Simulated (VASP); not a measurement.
# VSe2 (P-3m1) in VASP: further runs

The runs below take VSe2 through single point, with PBE, RPBE.

Program: VASP 6.6.1. These are calculated values, not measurements. Logs are shortened: lines on timing, memory, paths and dates and some standing lists are left out, and cuts for length are marked.

### 1 The crystal as given

Symmetry: P-3m1, No. 164, trigonal system. The conventional cell has a = 3.355 Å, b = 3.355 Å, c = 6.134 Å, α = 90.00°, β = 90.00°, γ = 120.00°. Se (site symmetry 3m) is surrounded by 3 V at 2.47 Å. V (site symmetry -3m) has 6 Se at 2.47 Å as nearest neighbours.

### 2 Single point, PBE, collinear spin, ferromagnetic start

Input file INCAR:

```
PREC = Accurate
ENCUT = 500
EDIFF = 1E-7
ISMEAR = 0
SIGMA = 0.02
LREAL = F
LASPH = T
NELM = 100
ALGO = Fast
ISIF = 2
LWAVE = F
LCHARG = F
ISPIN = 2
MAGMOM = 0 0 2
LORBIT = 11
LMAXMIX = 4
GGA = PE
```

Input file KPOINTS:

```
Automatic mesh
0
Gamma
  9 9 5
```

Input file POSCAR:

```
VSe2
1.0
    3.3550000000      0.0000000000      0.0000000000
   -1.6775000000      2.9055152297      0.0000000000
    0.0000000000      0.0000000000      6.1340000000
Se V
2 1
Cartesian
    1.6775000002      0.9685050765      4.6005000000
   -0.0000000002      1.9370101532      1.5335000000
    0.0000000000      0.0000000000      0.0000000000
```

Potentials or basis: VASP PAW PBE potentials, release 64 (Se, V).

Run with:

```console
$ cat potpaw_PBE.64/Se/POTCAR potpaw_PBE.64/V/POTCAR > POTCAR
$ mpirun -np 1 vasp_std > vasp.out
```

OUTCAR:

```text
PREC = Accurate
   ENCUT = 500
   EDIFF = 1E-7
   ISMEAR = 0
   LREAL = F
   LASPH = T
   NELM = 100
   ISIF = 2
   ISPIN = 2
   LORBIT = 11
   GGA = PE

 ion  position               nearest neighbor table
   1  0.667  0.333  0.750-   3 2.47   3 2.47   3 2.47
   2  0.333  0.667  0.250-   3 2.47   3 2.47   3 2.47
   3  0.000  0.000  0.000-   1 2.47   2 2.47   2 2.47   1 2.47   1 2.47   2 2.47

  LATTYP: Found a hexagonal cell.
 ALAT       =     3.3550000000
 C/A-ratio  =     1.8283159463

  Lattice vectors:

 A1 = (   3.3550000000,   0.0000000000,   0.0000000000)
 A2 = (  -1.6775000000,   2.9055152297,   0.0000000000)
 A3 = (   0.0000000000,   0.0000000000,   6.1340000000)

Analysis of symmetry for initial positions (statically):
=====================================================================
 Subroutine PRICEL returns:
 Original cell was already a primitive cell.

 Routine SETGRP: Setting up the symmetry group for a
 hexagonal supercell.

 Subroutine GETGRP returns: Found 12 space group operations
 (whereof 12 operations were pure point group operations)
 out of a pool of 24 trial point group operations.

The static configuration has the point symmetry D_3d.

Analysis of symmetry for dynamics (positions and initial velocities):
=====================================================================
 Subroutine PRICEL returns:
 Original cell was already a primitive cell.

 Routine SETGRP: Setting up the symmetry group for a
 hexagonal supercell.

 Subroutine GETGRP returns: Found 12 space group operations
 (whereof 12 operations were pure point group operations)
 out of a pool of 24 trial point group operations.

The dynamic configuration has the point symmetry D_3d.

Analysis of structural, dynamic, and magnetic symmetry:
=====================================================================
 Subroutine PRICEL returns:
 Original cell was already a primitive cell.

 Routine SETGRP: Setting up the symmetry group for a
 hexagonal supercell.

 Subroutine GETGRP returns: Found 12 space group operations
 (whereof 12 operations were pure point group operations)
 out of a pool of 24 trial point group operations.

The overall configuration has the point symmetry D_3d.

 Subroutine INISYM returns: Found 12 space group operations
 (whereof 12 operations are pure point group operations),
 and found     1 'primitive' translations

----------------------------------------------------------------------------------------

                                     Primitive cell

  volume of cell :      59.7943

  direct lattice vectors                    reciprocal lattice vectors
     3.355000000  0.000000000  0.000000000     0.298062593  0.172086518  0.000000000
    -1.677500000  2.905515230  0.000000000     0.000000000  0.344173037  0.000000000
     0.000000000  0.000000000  6.134000000     0.000000000  0.000000000  0.163025758

  length of vectors
     3.355000000  3.355000000  6.134000000     0.344173037  0.344173037  0.163025758

  position of ions in fractional coordinates (direct lattice)
     0.666666667  0.333333333  0.750000000
     0.333333333  0.666666667  0.250000000
     0.000000000  0.000000000  0.000000000

  ion indices of the primitive-cell ions
   primitive index   ion index
                 1           1
                 2           2
                 3           3

----------------------------------------------------------------------------------------

 KPOINTS: Automatic mesh

Automatic generation of k-mesh.
 Grid dimensions read from file:
 generate k-points for:    9    9    5

 Generating k-lattice:

  Cartesian coordinates                     Fractional coordinates (reciprocal lattice)
     0.033118066  0.019120724  0.000000000     0.111111111  0.000000000  0.000000000
     0.000000000  0.038241449  0.000000000     0.000000000  0.111111111  0.000000000
     0.000000000  0.000000000  0.032605152     0.000000000  0.000000000  0.200000000

  Length of vectors
     0.038241449  0.038241449  0.032605152

  Shift w.r.t. Gamma in fractional coordinates (k-lattice)
[... 42 lines left out ...]
 SYSTEM =  unknown system
   PREC   = accura    normal or accurate (medium, high low for compatibility)
   ISTART =      0    job   : 0-new  1-cont  2-samecut
   ICHARG =      2    charge: 1-file 2-atom 10-const
   ISPIN  =      2    spin polarized calculation?
   LNONCOLLINEAR =      F non collinear calculations
   LSORBIT =      F    spin-orbit coupling
   LASPH  =      T    aspherical Exc in radial PAW
   ENCUT  =  500.0 eV  36.75 Ry    6.06 a.u.   6.12  6.12 11.18*2*pi/ulx,y,z
   NELM   =    100;   NELMIN=  2; NELMDL= -5     # of ELM steps
   EDIFF  = 0.1E-06   stopping-criterion for ELM
   LREAL  =      F    real-space projection
   EDIFFG = 0.1E-05   stopping-criterion for IOM
   NSW    =      0    number of steps for IOM
   IBRION =     -1    ionic relax: 0-MD 1-quasi-New 2-CG
   NFREE  =      0    steps in history (QN), initial steepest desc. (CG)
   ISIF   =      2    stress and relaxation
   ISYM   =      2    0-nonsym 1-usesym 2-fastsym
   POTIM  = 0.5000    time-step for ionic-motion
   TEBEG  =    0.0;   TEEND  =   0.0 temperature during run
   PSTRESS=    0.0 pullay stress
   NELECT =      17.0000    total number of electrons
   NUPDOWN=      -1.0000    fix difference up-down
   EMIN   =  10.00;   EMAX   =-10.00  energy-range for DOS
   EFERMI =   0.00;   METHOD = LEGACY
   ISMEAR =     0;   SIGMA  =   0.02  broadening in eV -4-tet -1-fermi 0-gaus
   EFERMI_NEDOS =   21; number of points for ismear=-14 and -15
   IALGO  =     68    algorithm
   IMIX   =      4    mixing-type and parameters
     AMIX     =   0.40;   BMIX     =  1.00
     AMIX_MAG =   1.60;   BMIX_MAG =  1.00
  volume/ion in A,a.u.               =      19.93       134.50
  Fermi-wavevector in a.u.,A,eV,Ry     =   1.076477  2.034246 15.766461  1.158802
  Thomas-Fermi vector in A             =   2.212362
   LORBIT       =     11    0 simple, 1 ext, 2 COOP (PROOUT), +10 PAW based schemes
   GGA     = PE    functional components
   LHFCALC =     F    Hartree Fock is set to
   AEXX    =    0.0000 exact exchange contribution
   IVDW    =     0    specifies the selected vdW correction
   LEPSILON=     F    determine dielectric tensor
   LRPA    =     F    only Hartree local field effects (RPA)
 spin polarized calculation
 RMM-DIIS sequential band-by-band and
 Gauss-broadening in eV      SIGMA  =   0.02
  energy-cutoff  :      500.00
  volume of cell :       59.79
 maximum number of plane-waves:      1539
   NGX = 13   NGY = 13   NGZ = 23

 number of electron      17.0000003 magnetization       0.7426746

 Free energy of the ion-electron system (eV)
  ---------------------------------------------------
  ext. energy  EPLUGINS =         0.00000000
  ---------------------------------------------------
  free energy    TOTEN  =       -17.96130947 eV

  energy without entropy =      -17.96093693  energy(sigma->0) =      -17.96112320

 E-fermi :   4.6723     XC(G=0): -10.2741

 val. band max:        4.6678952726   @ k =   0.3333   0.2222   0.4000
 cond. band min:       4.6796725509   @ k =   0.0000   0.2222   0.2000
 fundamental gap:      0.0117772783
 Fermi energy:         4.6722742799

 spin component 1

 k-point     1 :       0.0000    0.0000    0.0000
  band No.  band energies     occupation
      1      -9.9913      1.00000
      2      -8.5684      1.00000
      3      -1.3747      1.00000
      4       2.0577      1.00000
      5       2.0577      1.00000
      6       4.0980      1.00000
      7       4.0980      1.00000
      8       4.1543      1.00000
      9       4.3220      1.00000
     10       5.4988      0.00000
     11       5.4988      0.00000
     12       7.7750      0.00000
     13       7.7750      0.00000
[... 356 lines left out ...]
      2      -8.1611      1.00000
      3      -0.1487      1.00000
      4       0.7433      1.00000
      5       0.8057      1.00000
      6       2.0228      1.00000
      7       2.6835      1.00000
      8       3.4600      1.00000
      9       4.1185      1.00000
     10       5.2838      0.00000
     11       5.5845      0.00000
     12       6.5566      0.00000
     13       7.4305      0.00000

 [... further k-points ...]

 spin component 2

 k-point     1 :       0.0000    0.0000    0.0000
  band No.  band energies     occupation
      1     -10.0089      1.00000
      2      -8.6166      1.00000
      3      -1.2767      1.00000
      4       2.2916      1.00000
      5       2.2916      1.00000
      6       4.2988      1.00000
      7       4.8819      0.00000
      8       4.8998      0.00000
      9       4.8998      0.00000
     10       5.4299      0.00000
     11       5.4299      0.00000
     12       7.9400      0.00000
     13       7.9400      0.00000
[... 356 lines left out ...]
      2      -8.2069      1.00000
      3      -0.0566      1.00000
      4       0.8273      1.00000
      5       0.9281      1.00000
      6       2.1758      1.00000
      7       2.9149      1.00000
      8       3.5543      1.00000
      9       4.8247      0.00000
     10       5.8762      0.00000
     11       6.2396      0.00000
     12       6.8475      0.00000
     13       7.6988      0.00000

 [... further k-points ...]

------------------------ aborting loop because EDIFF is reached ----------------------------------------

  FORCE on cell =-STRESS in cart. coord.  units (eV):
  Direction    XX          YY          ZZ          XY          YZ          ZX
  --------------------------------------------------------------------------------------
  -------------------------------------------------------------------------------------
  Total        0.6604508      0.6604508      1.6714056      0.0000000      0.0000000      0.0000000
  in kB       17.6966723     17.6966723     44.7850423      0.0000000      0.0000000      0.0000000
  external PRESSURE =      26.7261290 kB  Pullay stress =       0.0000000 kB

 VOLUME and BASIS-vectors are now :
 -----------------------------------------------------------------------------
  energy-cutoff  :      500.00
  volume of cell :       59.79
      direct lattice vectors                 reciprocal lattice vectors
     3.355000000  0.000000000  0.000000000     0.298062593  0.172086518  0.000000000
    -1.677500000  2.905515230  0.000000000     0.000000000  0.344173037  0.000000000
     0.000000000  0.000000000  6.134000000     0.000000000  0.000000000  0.163025758

 POSITION                                       TOTAL-FORCE (eV/Angst)
 -----------------------------------------------------------------------------------
      1.67750      0.96851      4.60050        -0.000000      0.000000     -0.335676
     -0.00000      1.93701      1.53350         0.000000     -0.000000      0.335676
      0.00000      0.00000      0.00000         0.000000      0.000000     -0.000000
 -----------------------------------------------------------------------------------
    total drift:                                0.000000     -0.000000     -0.000000

  FREE ENERGIE OF THE ION-ELECTRON SYSTEM (eV)
  ---------------------------------------------------
  free  energy   TOTEN  =       -17.9613094698 eV

  energy  without entropy=      -17.9609369345  energy(sigma->0) =      -17.96112320

 total charge

# of ion       s       p       d       tot
------------------------------------------
    1        1.482   2.324   0.051   3.856
    2        1.482   2.324   0.051   3.856
    3        0.439   0.686   3.510   4.635
--------------------------------------------------
tot          3.402   5.334   3.611  12.347

 magnetization (x)

# of ion       s       p       d       tot
------------------------------------------
    1       -0.001  -0.051   0.004  -0.048
    2       -0.001  -0.051   0.004  -0.048
    3        0.013   0.008   0.794   0.814
--------------------------------------------------
tot          0.011  -0.095   0.803   0.719
```

Wall time 2.8 min (1 thread of AMD EPYC 7R43 (Zen 3), shared host); peak memory 0.19 GiB.

Results:

| Property | Result |
| --- | --- |
| Free energy | -17.9613 eV |
| Pressure | 2.7 GPa |
| Largest force | 0.336 eV/Å |
| Band gap on the k mesh | none (metal or under the smearing width) |
| Net moment | 0.74 μB per cell |
| Site moments | Se -0.05; V +0.81 μB |
| Valence electrons inside the program's atomic spheres | Se 3.86; V 4.63 |

Forces in eV/Å, atoms in the order of the input:
```
Se   0.000  0.000 -0.336
Se   0.000  0.000  0.336
V    0.000  0.000  0.000
```

Stress tensor (GPa, compression positive):
```
1.77 0.00 0.00
0.00 1.77 0.00
0.00 0.00 4.48
```

Levels at points of the mesh, in eV from the Fermi level:
Spin up:
| k point | band 7 | band 8 | band 9 | band 10 | band 11 | band 12 |
| --- | --- | --- | --- | --- | --- | --- |
| (0.00, 0.00, 0.00) | -0.57 | -0.52 | -0.35 | 0.83 | 0.83 | 3.10 |
Spin down:
| k point | band 4 | band 5 | band 6 | band 7 | band 8 | band 9 | band 10 | band 11 | band 12 | band 13 |
| --- | --- | --- | --- | --- | --- | --- | --- | --- | --- | --- |
| (0.00, 0.00, 0.00) | -2.38 | -2.38 | -0.37 | 0.21 | 0.23 | 0.23 | 0.76 | 0.76 | 3.27 | 3.27 |

Caveat: this functional lacks dispersion, which binds the layers, so the pressure and a relaxed spacing across them are unreliable. With open d or f shells a metallic result of PBE can be an artefact of self-interaction; +U or a hybrid may open a gap.

### 3 Single point, PBE, collinear spin, ferromagnetic start

Input file run.py:

```python
from ase.calculators.vasp import Vasp
from ase.dft.bandgap import bandgap
from ase.io import read

atoms = read('POSCAR')
atoms.set_initial_magnetic_moments([0.0, 0.0, 2.0])
calc = Vasp(
    directory='calc',
    xc='pbe',
    pp='PBE',
    setups='minimal',
    prec='Accurate',
    encut=500,
    ediff=1e-06,
    ismear=0,
    sigma=0.02,
    lreal=False,
    lasph=True,
    nelm=150,
    algo='Normal',
    isif=2,
    lwave=False,
    lcharg=False,
    ispin=2,
    lorbit=11,
    lmaxmix=4,
    kpts=[9, 9, 5],
    gamma=True,
)
atoms.calc = calc

print('energy (eV):', atoms.get_potential_energy())
print('free energy (eV):', atoms.get_potential_energy(force_consistent=True))
print('forces (eV/A):')
print(atoms.get_forces())
print('stress (eV/A^3, Voigt):', atoms.get_stress())
print('Fermi level (eV):', calc.get_fermi_level())
print('moment (muB):', atoms.get_magnetic_moment())
print('site moments (muB):', atoms.get_magnetic_moments())
gap, top, bottom = bandgap(calc)
print('band gap (eV):', gap, 'from (spin, k, band)', top, 'to', bottom)
```

Input file POSCAR:

```
VSe2
1.0
    3.3550000000      0.0000000000      0.0000000000
   -1.6775000000      2.9055152297      0.0000000000
    0.0000000000      0.0000000000      6.1340000000
Se V
2 1
Direct
    0.6666666667      0.3333333333      0.7500000000
    0.3333333333      0.6666666667      0.2500000000
    0.0000000000      0.0000000000      0.0000000000
```

Potentials or basis: VASP PAW PBE potentials, release 64 (Se, V).

Run with:

```console
$ python run.py
```

It took 3 min on 1 thread of AMD EPYC 7R43 (Zen 3), shared host; peak memory 0.19 GiB.

It converged, with:

- Free energy: -17.9613 eV
- Pressure: 2.7 GPa
- Largest force: 0.336 eV/Å
- Band gap on the k mesh: none (metal or under the smearing width)
- Net moment: 0.74 μB per cell
- Site moments: Se -0.05; V +0.81 μB
- Valence electrons inside the program's atomic spheres: Se 3.86; V 4.63

Forces in eV/Å, atoms in the order of the input:
```
Se   0.000  0.000 -0.336
Se   0.000  0.000  0.336
V    0.000  0.000  0.000
```

Stress tensor (GPa, compression positive):
```
1.77 0.00 0.00
0.00 1.77 0.00
0.00 0.00 4.48
```

Levels at points of the mesh, in eV from the Fermi level:
Spin up:
| k point | band 5 | band 6 | band 7 | band 8 | band 9 | band 10 | band 11 | band 12 | band 13 |
| --- | --- | --- | --- | --- | --- | --- | --- | --- | --- |
| (0.00, 0.00, 0.00) | -2.61 | -0.57 | -0.57 | -0.52 | -0.35 | 0.83 | 0.83 | 3.10 | 3.10 |
Spin down:
```tsv
k point	band 4	band 5	band 6	band 7	band 8	band 9	band 10	band 11	band 12	band 13
(0.00, 0.00, 0.00)	-2.38	-2.38	-0.37	0.21	0.23	0.23	0.76	0.76	3.27	3.27
```

Caveat: this functional lacks dispersion, which binds the layers, so the pressure and a relaxed spacing across them are unreliable. With open d or f shells a metallic result of PBE can be an artefact of self-interaction; +U or a hybrid may open a gap.

[end of part 1 of 2]
